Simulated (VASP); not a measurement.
# Li (Fmmm) in VASP: further runs

One crystal, Li, is run at these levels: PBEsol; tasks: single point.

All numbers are computed with VASP 6.6.1; they aren't measurements. Logs are shortened: lines on timing, memory, paths and dates and some standing lists are left out, and cuts for length are marked.

## Step 1: The cell of the first run

Symmetry: Fmmm, No. 69, orthorhombic system. Conventional cell: a = 3.500 Å, b = 4.702 Å, c = 5.197 Å, α = 90.00°, β = 90.00°, γ = 90.00°. Li (site symmetry mmm) is surrounded by 8 Li at 2.93 to 3.13 Å.

## Step 2: Single point, PBEsol (strain -0.1000 x Voigt [0, 0, 0, 1, 0, 0], atoms carried along)

Input file INCAR:

```
SYSTEM = Li
  PREC = Accurate
  ENCUT = 520
  EDIFF = 1E-6
  ISMEAR = 0
  SIGMA = 0.15
  LREAL = .FALSE.
  LASPH = .TRUE.
  NELM = 80
  ALGO = Fast
  ISIF = 2
  LWAVE = .FALSE.
  LCHARG = .FALSE.
  GGA = PS
  NBANDS = 8
```

Input file KPOINTS:

```
Automatic mesh
0
G
  20 20 20
  0 0 0
```

Input file POSCAR:

```
Li
1.0
   -1.7500000000      1.6625000000      1.6625000000
    1.7500000000     -1.8375000000      1.8375000000
    1.7500000000      1.8375000000     -1.8375000000
Li
1
Direct
    0.0000000000      0.0000000000      0.0000000000
```

Potentials or basis: VASP PAW PBE potentials, release 64 (Li_sv).

On the command line:

```sh
> cat potpaw_PBE.64/Li_sv/POTCAR > POTCAR
> mpirun -np 1 vasp_std > vasp.out
```

OUTCAR:

```text
SYSTEM = Li
   PREC = Accurate
   ENCUT = 520
   EDIFF = 1E-6
   ISMEAR = 0
   LREAL = .FALSE.
   LASPH = .TRUE.
   NELM = 80
   ISIF = 2
   GGA = PS

 ion  position               nearest neighbor table
   1  0.000  0.000  0.000-

  LATTYP: Found a face centered orthorhombic cell.
 ALAT       =     3.5000000000
 B/A-ratio  =     1.3435028843
 C/A-ratio  =     1.4849242405

  Lattice vectors:

 A1 = (   0.0000000000,  -0.1750000000,   3.5000000000)
 A2 = (   1.7500000000,  -1.8375000000,   1.8375000000)
 A3 = (   1.7500000000,   1.6625000000,   1.6625000000)

Analysis of symmetry for initial positions (statically):
=====================================================================
 Subroutine PRICEL returns:
 Original cell was already a primitive cell.

 Routine SETGRP: Setting up the symmetry group for a
 face centered orthorhombic supercell.

 Subroutine GETGRP returns: Found  8 space group operations
 (whereof  8 operations were pure point group operations)
 out of a pool of  8 trial point group operations.

The static configuration has the point symmetry D_2h.

Analysis of symmetry for dynamics (positions and initial velocities):
=====================================================================
 Subroutine PRICEL returns:
 Original cell was already a primitive cell.

 Routine SETGRP: Setting up the symmetry group for a
 face centered orthorhombic supercell.

 Subroutine GETGRP returns: Found  8 space group operations
 (whereof  8 operations were pure point group operations)
 out of a pool of  8 trial point group operations.

The dynamic configuration has the point symmetry D_2h.

 Subroutine INISYM returns: Found  8 space group operations
 (whereof  8 operations are pure point group operations),
 and found     1 'primitive' translations

----------------------------------------------------------------------------------------

                                     Primitive cell

  volume of cell :      21.3839

  direct lattice vectors                    reciprocal lattice vectors
    -1.750000000  1.662500000  1.662500000     0.000000000  0.300751880  0.300751880
     1.750000000 -1.837500000  1.837500000     0.285714286  0.014321518  0.286430362
     1.750000000  1.837500000 -1.837500000     0.285714286  0.286430362  0.014321518

  length of vectors
     2.930923489  3.132939913  3.132939913     0.425327387  0.404821085  0.404821085

  position of ions in fractional coordinates (direct lattice)
     0.000000000  0.000000000  0.000000000

  ion indices of the primitive-cell ions
   primitive index   ion index
                 1           1

----------------------------------------------------------------------------------------

 KPOINTS: Automatic mesh

Automatic generation of k-mesh.
 Grid dimensions read from file:
 generate k-points for:   20   20   20

 Generating k-lattice:

  Cartesian coordinates                     Fractional coordinates (reciprocal lattice)
     0.000000000  0.015037594  0.015037594     0.050000000  0.000000000  0.000000000
     0.014285714  0.000716076  0.014321518     0.000000000  0.050000000 -0.000000000
     0.014285714  0.014321518  0.000716076     0.000000000 -0.000000000  0.050000000

  Length of vectors
     0.021266369  0.020241054  0.020241054

  Shift w.r.t. Gamma in fractional coordinates (k-lattice)
     0.000000000  0.000000000  0.000000000

 Subroutine IBZKPT returns following result:
 ===========================================

 Found   1166 irreducible k-points:

 Following reciprocal coordinates:
            Coordinates               Weight
  0.000000  0.000000  0.000000      1.000000
  0.050000  0.000000  0.000000      2.000000
  0.100000  0.000000  0.000000      2.000000
  0.150000  0.000000  0.000000      2.000000
  0.200000  0.000000  0.000000      2.000000
  0.250000  0.000000  0.000000      2.000000
[... 16 lines left out ...]
  0.050000  0.100000 -0.000000      8.000000
  0.100000  0.100000  0.000000      8.000000
 [... further k-points ...]
   k-points           NKPTS =   1166   k-points in BZ     NKDIM =   1166   number of bands    NBANDS=      8
   number of dos      NEDOS =    301   number of ions     NIONS =      1
   total plane-waves  NPLWV =  13824
   dimension x,y,z NGX =    24 NGY =   24 NGZ =   24
   dimension x,y,z NGXF=    48 NGYF=   48 NGZF=   48
   ions per type =               1
   NGX,Y,Z   is equivalent  to a cutoff of  13.61, 12.74, 12.74 a.u.
   NGXF,Y,Z  is equivalent  to a cutoff of  27.23, 25.47, 25.47 a.u.
 SYSTEM =  Li
   PREC   = accura    normal or accurate (medium, high low for compatibility)
   ISTART =      0    job   : 0-new  1-cont  2-samecut
   ICHARG =      2    charge: 1-file 2-atom 10-const
   ISPIN  =      1    spin polarized calculation?
   LNONCOLLINEAR =      F non collinear calculations
   LSORBIT =      F    spin-orbit coupling
   LASPH  =      T    aspherical Exc in radial PAW
   ENCUT  =  520.0 eV  38.22 Ry    6.18 a.u.   5.45  5.83  5.83*2*pi/ulx,y,z
   NELM   =     80;   NELMIN=  2; NELMDL= -5     # of ELM steps
   EDIFF  = 0.1E-05   stopping-criterion for ELM
   LREAL  =      F    real-space projection
   EDIFFG = 0.1E-04   stopping-criterion for IOM
   NSW    =      0    number of steps for IOM
   IBRION =     -1    ionic relax: 0-MD 1-quasi-New 2-CG
   NFREE  =      0    steps in history (QN), initial steepest desc. (CG)
   ISIF   =      2    stress and relaxation
   ISYM   =      2    0-nonsym 1-usesym 2-fastsym
   POTIM  = 0.5000    time-step for ionic-motion
   TEBEG  =    0.0;   TEEND  =   0.0 temperature during run
   PSTRESS=    0.0 pullay stress
   NELECT =       3.0000    total number of electrons
   NUPDOWN=      -1.0000    fix difference up-down
   EMIN   =  10.00;   EMAX   =-10.00  energy-range for DOS
   EFERMI =   0.00;   METHOD = LEGACY
   ISMEAR =     0;   SIGMA  =   0.15  broadening in eV -4-tet -1-fermi 0-gaus
   EFERMI_NEDOS =   21; number of points for ismear=-14 and -15
   IALGO  =     68    algorithm
   IMIX   =      4    mixing-type and parameters
     AMIX     =   0.40;   BMIX     =  1.00
     AMIX_MAG =   1.60;   BMIX_MAG =  1.00
  volume/ion in A,a.u.               =      21.38       144.31
  Fermi-wavevector in a.u.,A,eV,Ry     =   0.850654  1.607503  9.845340  0.723612
  Thomas-Fermi vector in A             =   1.966665
   LORBIT       =      0    0 simple, 1 ext, 2 COOP (PROOUT), +10 PAW based schemes
   GGA     = PS    functional components
   LHFCALC =     F    Hartree Fock is set to
   AEXX    =    0.0000 exact exchange contribution
   IVDW    =     0    specifies the selected vdW correction
   LEPSILON=     F    determine dielectric tensor
   LRPA    =     F    only Hartree local field effects (RPA)
 non-spin polarized calculation
 RMM-DIIS sequential band-by-band and
 Gauss-broadening in eV      SIGMA  =   0.15
  energy-cutoff  :      520.00
  volume of cell :       21.38
 maximum number of plane-waves:       592
 NGX is ok and might be reduce to    24
   NGX = 11   NGY = 11   NGZ = 11

 number of electron       2.9999995 magnetization

 Free energy of the ion-electron system (eV)
  ---------------------------------------------------
  ext. energy  EPLUGINS =         0.00000000
  ---------------------------------------------------
  free energy    TOTEN  =        -1.95887982 eV

  energy without entropy =       -1.95300117  energy(sigma->0) =       -1.95594050

 E-fermi :   0.4910     XC(G=0):  -6.8886

 val. band max:        0.4907515016   @ k =   0.2500   0.5000   0.3000
 cond. band min:       0.4976817085   @ k =   0.1500   0.4500   0.2500
 fundamental gap:      0.0069302069
 Fermi energy:         0.4909938232

 k-point     1 :       0.0000    0.0000    0.0000
  band No.  band energies     occupation
      1     -45.5472      2.00000
      2      -3.0011      2.00000
      3      13.5402      0.00000
      4      14.6082      0.00000
      5      15.1858      0.00000
      6      17.7020      0.00000
      7      18.9758      0.00000
      8      19.4820      0.00000

 k-point     2 :       0.0500    0.0000    0.0000
  band No.  band energies     occupation
      1     -45.5466      2.00000
      2      -2.9498      2.00000
      3      13.5213      0.00000
      4      14.2944      0.00000
      5      14.9887      0.00000
      6      17.9204      0.00000
      7      18.6175      0.00000
      8      18.8971      0.00000

 k-point     3 :       0.1000    0.0000    0.0000
  band No.  band energies     occupation
      1     -45.5450      2.00000
      2      -2.7959      2.00000
      3      13.4471      0.00000
      4      13.5946      0.00000
      5      14.3962      0.00000
      6      17.5090      0.00000
      7      17.7977      0.00000
      8      18.1393      0.00000

 k-point     4 :       0.1500    0.0000    0.0000
  band No.  band energies     occupation
      1     -45.5424      2.00000
      2      -2.5387      2.00000
      3      12.8046      0.00000
      4      13.2798      0.00000
      5      13.2940      0.00000
      6      16.5053      0.00000
      7      16.6292      0.00000
      8      17.6971      0.00000

 k-point     5 :       0.2000    0.0000    0.0000
  band No.  band energies     occupation
      1     -45.5392      2.00000
      2      -2.1785      2.00000
      3      11.7643      0.00000
      4      12.0524      0.00000
      5      13.0029      0.00000
      6      15.6293      0.00000
      7      16.0884      0.00000
      8      17.6028      0.00000
[... 177 lines left out ...]
 k-point    22 :       0.0000    0.1000    0.0000
  band No.  band energies     occupation
      1     -45.5455      2.00000
      2      -2.8155      2.00000
      3      12.9496      0.00000
      4      13.3885      0.00000
      5      14.6218      0.00000
      6      16.7763      0.00000
      7      18.0465      0.00000
      8      19.4162      0.00000

 k-point    23 :       0.0500    0.1000   -0.0000
  band No.  band energies     occupation
      1     -45.5439      2.00000
      2      -2.6614      2.00000
      3      12.5452      0.00000
      4      12.8520      0.00000
      5      14.4533      0.00000
      6      16.2308      0.00000
      7      17.7550      0.00000
      8      18.4782      0.00000

 k-point    24 :       0.1000    0.1000    0.0000
  band No.  band energies     occupation
      1     -45.5415      2.00000
      2      -2.4044      2.00000
      3      11.7671      0.00000
      4      12.5388      0.00000
      5      13.4716      0.00000
      6      15.8553      0.00000
      7      16.9422      0.00000
      8      18.6570      0.00000

 [... further k-points ...]
[... 5 lines left out ...]
  --------------------------------------------------------------------------------------
  -------------------------------------------------------------------------------------
  Total       -0.0828689     -0.1077007     -0.1077007      0.0000000      0.1484132      0.0000000
  in kB       -6.2089028     -8.0694162     -8.0694162      0.0000000     11.1197801      0.0000000
  external PRESSURE =      -7.4492450 kB  Pullay stress =       0.0000000 kB

 VOLUME and BASIS-vectors are now :
 -----------------------------------------------------------------------------
  energy-cutoff  :      520.00
  volume of cell :       21.38
      direct lattice vectors                 reciprocal lattice vectors
    -1.750000000  1.662500000  1.662500000     0.000000000  0.300751880  0.300751880
     1.750000000 -1.837500000  1.837500000     0.285714286  0.014321518  0.286430362
     1.750000000  1.837500000 -1.837500000     0.285714286  0.286430362  0.014321518

 POSITION                                       TOTAL-FORCE (eV/Angst)
 -----------------------------------------------------------------------------------
      0.00000      0.00000      0.00000        -0.000000     -0.000000      0.000000
 -----------------------------------------------------------------------------------
    total drift:                                0.000000      0.000000     -0.000000

  FREE ENERGIE OF THE ION-ELECTRON SYSTEM (eV)
  ---------------------------------------------------
  free  energy   TOTEN  =        -1.9588798219 eV

  energy  without entropy=       -1.9530011702  energy(sigma->0) =       -1.95594050
```

It took 52 s on 1 thread of Intel Xeon 6975P-C (Granite Rapids), shared host; peak memory 0.25 GiB.

Results:

```yaml
Free_energy: -1.9589 eV
Band_gap_on_the_k_mesh: none (metal or under the smearing width)
```

Levels at points of the mesh, in eV from the Fermi level:
```tsv
k point	band 1	band 2	band 3	band 4	band 5	band 6
(0.00, 0.00, 0.00)	-46.04	-3.49	13.05	14.12	14.69	17.21
(0.50, 0.00, 0.00)	-46.02	0.71	3.70	9.33	11.03	12.70
(0.00, 0.50, 0.00)	-46.02	0.25	3.10	9.51	12.03	12.91
(0.00, 0.50, 0.50)	-46.03	-0.15	2.51	10.66	11.85	13.66
(0.50, 0.50, 0.50)	-46.01	5.09	5.30	5.69	7.52	7.61
```

Caveat: the cutoff is under 1.25 times the usual one of these potentials, so pressure, stress and relaxed cells hold a basis-set (Pulay) error; the PAW data sets were made with another functional, which shifts forces and pressure a little.

## Step 3: Single point, PBEsol (strain +0.0750 x Voigt [0, 0, 0, 1, 0, 0], atoms carried along)

Input file INCAR:

```
SYSTEM = Li
PREC = Accurate
ENCUT = 520
EDIFF = 1E-7
ISMEAR = 0
SIGMA = 0.15
LREAL = .FALSE.
LASPH = .TRUE.
NELM = 100
ALGO = Fast
ISIF = 2
LWAVE = .FALSE.
LCHARG = .FALSE.
GGA = PS
NBANDS = 8
```

Input file KPOINTS:

```
regular mesh
0
G
  20 20 20
  0 0 0
```

Input file POSCAR:

```
Li
1.0
   -1.7500000000      1.8156250000      1.8156250000
    1.7500000000     -1.6843750000      1.6843750000
    1.7500000000      1.6843750000     -1.6843750000
Li
1
Direct
    0.0000000000      0.0000000000      0.0000000000
```

Potentials or basis: VASP PAW PBE potentials, release 64 (Li_sv).

On the command line:

```sh
> cat potpaw_PBE.64/Li_sv/POTCAR > POTCAR
> mpirun -np 1 vasp_std > vasp.out
```

OUTCAR:

```text
SYSTEM = Li
   PREC = Accurate
   ENCUT = 520
   EDIFF = 1E-7
   ISMEAR = 0
   LREAL = .FALSE.
   LASPH = .TRUE.
   NELM = 100
   ISIF = 2
   GGA = PS

 ion  position               nearest neighbor table
   1  0.000  0.000  0.000-

  LATTYP: Found a face centered orthorhombic cell.
 ALAT       =     3.5000000000
 B/A-ratio  =     1.3611805538
 C/A-ratio  =     1.4672465710

  Lattice vectors:

 A1 = (   0.0000000000,   3.5000000000,   0.1312500000)
 A2 = (   1.7500000000,   1.8156250000,   1.8156250000)
 A3 = (   1.7500000000,   1.6843750000,  -1.6843750000)

Analysis of symmetry for initial positions (statically):
=====================================================================
 Subroutine PRICEL returns:
 Original cell was already a primitive cell.

 Routine SETGRP: Setting up the symmetry group for a
 face centered orthorhombic supercell.

 Subroutine GETGRP returns: Found  8 space group operations
 (whereof  8 operations were pure point group operations)
 out of a pool of  8 trial point group operations.

The static configuration has the point symmetry D_2h.

Analysis of symmetry for dynamics (positions and initial velocities):
[... 155 lines left out ...]
  free energy    TOTEN  =        -1.96205573 eV

  energy without entropy =       -1.95636903  energy(sigma->0) =       -1.95921238

 E-fermi :   0.4899     XC(G=0):  -6.8862

 val. band max:        0.4862694336   @ k =  -0.3500   0.3500   0.2500
 cond. band min:       0.4920143782   @ k =  -0.0000  -0.4500   0.4000
 fundamental gap:      0.0057449445
 Fermi energy:         0.4899280756

 k-point     1 :       0.0000    0.0000    0.0000
  band No.  band energies     occupation
      1     -45.5480      2.00000
      2      -3.0034      2.00000
      3      13.8192      0.00000
      4      14.5774      0.00000
      5      15.0540      0.00000
      6      18.1286      0.00000
      7      19.0018      0.00000
      8      19.3816      0.00000
[... 243 lines left out ...]
 k-point    24 :       0.1000    0.1000    0.0000
  band No.  band energies     occupation
      1     -45.5442      2.00000
      2      -2.4739      2.00000
      3      10.9543      0.00000
      4      12.1267      0.00000
      5      13.6364      0.00000
      6      16.8636      0.00000
      7      17.7255      0.00000
      8      19.6561      0.00000

 [... further k-points ...]
[... 5 lines left out ...]
  --------------------------------------------------------------------------------------
  -------------------------------------------------------------------------------------
  Total       -0.0872392     -0.1014619     -0.1014619      0.0000000     -0.1130203     -0.0000000
  in kB       -6.5291870     -7.5936472     -7.5936472      0.0000000     -8.4587076     -0.0000000
  external PRESSURE =      -7.2388272 kB  Pullay stress =       0.0000000 kB

 VOLUME and BASIS-vectors are now :
 -----------------------------------------------------------------------------
  energy-cutoff  :      520.00
  volume of cell :       21.41
      direct lattice vectors                 reciprocal lattice vectors
    -1.750000000  1.815625000  1.815625000     0.000000000  0.275387263  0.275387263
     1.750000000 -1.684375000  1.684375000     0.285714286 -0.010729374  0.286116637
     1.750000000  1.684375000 -1.684375000     0.285714286  0.286116637 -0.010729374

 POSITION                                       TOTAL-FORCE (eV/Angst)
 -----------------------------------------------------------------------------------
      0.00000      0.00000      0.00000         0.000000     -0.000000      0.000000
 -----------------------------------------------------------------------------------
    total drift:                                0.000000      0.000000      0.000000

  FREE ENERGIE OF THE ION-ELECTRON SYSTEM (eV)
  ---------------------------------------------------
  free  energy   TOTEN  =        -1.9620557262 eV

  energy  without entropy=       -1.9563690316  energy(sigma->0) =       -1.95921238
```

stdout:

```text
POSCAR found type information on POSCAR Li
 POSCAR found :  1 types and       1 ions
 scaLAPACK will be used
 -----------------------------------------------------------------------------
|                                                                             |
|                                                                             |
|     You enforced a specific xc type in the INCAR file but a different       |
[... 51 lines left out ...]
WARNING in EDDRMM: call to ZHEGV failed, returncode =   6  3      4
WARNING in EDDRMM: call to ZHEGV failed, returncode =   8  4      8
WARNING in EDDRMM: call to ZHEGV failed, returncode =   6  3      4
WARNING in EDDRMM: call to ZHEGV failed, returncode =   6  3      2
WARNING in EDDRMM: call to ZHEGV failed, returncode =   8  4      8
WARNING in EDDRMM: call to ZHEGV failed, returncode =   8  4      8
WARNING in EDDRMM: call to ZHEGV failed, returncode =   8  4      8
```

It took 65 s on 1 thread of Intel Xeon 6975P-C (Granite Rapids), shared host; peak memory 0.26 GiB.

Results:

```
Free energy            : -1.9621 eV
Band gap on the k mesh : none (metal or under the smearing width)
```

Levels at points of the mesh, in eV from the Fermi level:
| k point | band 1 | band 2 | band 3 | band 4 | band 5 |
| --- | --- | --- | --- | --- | --- |
| (0.00, 0.00, 0.00) | -46.04 | -3.49 | 13.33 | 14.09 | 14.56 |
| (0.50, 0.00, 0.00) | -46.02 | -0.06 | 2.64 | 10.48 | 11.73 |
| (0.00, 0.50, 0.00) | -46.02 | 0.25 | 3.09 | 9.68 | 11.79 |
| (0.00, 0.50, 0.50) | -46.02 | 0.59 | 3.54 | 9.48 | 11.11 |
| (0.50, 0.50, 0.50) | -46.01 | 5.13 | 5.31 | 5.58 | 7.51 |

Caveat: the cutoff is under 1.25 times the usual one of these potentials, so pressure, stress and relaxed cells hold a basis-set (Pulay) error; the PAW data sets were made with another functional, which shifts forces and pressure a little.
